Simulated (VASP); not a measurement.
## ScAl3: energy above the lowest point against volume scale, fitted and tested on a withheld row

System: ScAl3, 1 Sc and 3 Al in the cell, space group Pm-3m. From the study “ScAl3: structure and properties in VASP”.

Method: BLYP; plane waves and PAW (Sc_sv, Al) (VASP 6.6.1). Settings shared by all rows: PAW datasets (Sc_sv, Al), PAW release PBE 64, 7×7×7 k-mesh, ENCUT 400 eV, ISMEAR -1, SIGMA 0.05 eV. The k-sampling is coarse for a metal, so the Fermi level, pressures and the shape of the cell carry errors. Modes at Γ alone can't show that the crystal is stable at other wave vectors. No search among competing phases was made, and a listed structure need not be the one stable at ambient conditions. All values are for a static lattice at zero temperature.

Results; the value marked ? is withheld:

```csv
volume scale,energy above the lowest point (meV/atom)
0.94,17.31
0.96,?
0.98,1.86
1,0.00
1.02,1.56
1.04,6.18
1.06,13.49
```

What energy above the lowest point should the row at volume scale = 0.96 hold? Fit a suitable law to the other rows.

**Law.** Energy against volume follows the Birch–Murnaghan form, which is a polynomial in the Eulerian strain: third order, a cubic in t = (V/1)^(−2/3) − 1. In symbols, E = c0 + c1 t + c2 t² + c3 t³, with energy above the lowest point in meV/atom.

**Fit.** Least squares on 6 rows gives c0 = 0.011683, c1 = 6.0223, c2 = 9524.92 and c3 = 2057.2.

```csv
volume scale,t,computed,fit,computed − fit
0.94,0.042113,17.31,17.311,-0.001
0.98,0.01356,1.86,1.850,0.010
1,0,0.00,0.012,-0.012
1.02,-0.013115,1.56,1.566,-0.006
1.04,-0.025808,6.18,6.165,0.015
1.06,-0.038101,13.49,13.496,-0.006
```

The slope vanishes at t = -3.16e-4, so the minimum lies at V = 1 × (1 + t)^(−3/2) = 1.

**Prediction.** At volume scale = 0.96, t = 0.027588, so the law predicts 7.471 meV/atom. The computed value is 7.49 meV/atom, 0.019 above the prediction. The row lies between fitted rows, so this is an interpolation. The miss is 2 times the rms residual of the fit, 0.009.

Wall times in the study that this comes from, which may hold more runs than are used here (VASP, SCF, BLYP, ScAl3, 4 atoms, k-mesh 7×7×7, cutoff 400 eV): 7 runs, 13 to 15 s each, on 2 MPI ranks of AMD EPYC 7R43 (Zen 3), shared host.

[Lines on the potential files, build, host, timing and source positions are cut from VASP's logs without a mark.]

[Logs are printed without paths, hosts, clocks, repeated set-up lines and the standing remarks that a program may print on its own settings, such as how far it seeks lower states.]

[Hosts, paths, dates, database ids (printed as entryN), source tags and the programs' standing remarks are cut or masked in the printed files.]

[A measured line is paired with the nearest computed mode of its activity, which favours agreement.]

[In band tables of VASP the shares of atoms and orbitals are scaled to a sum of 1 inside the atoms' spheres.]
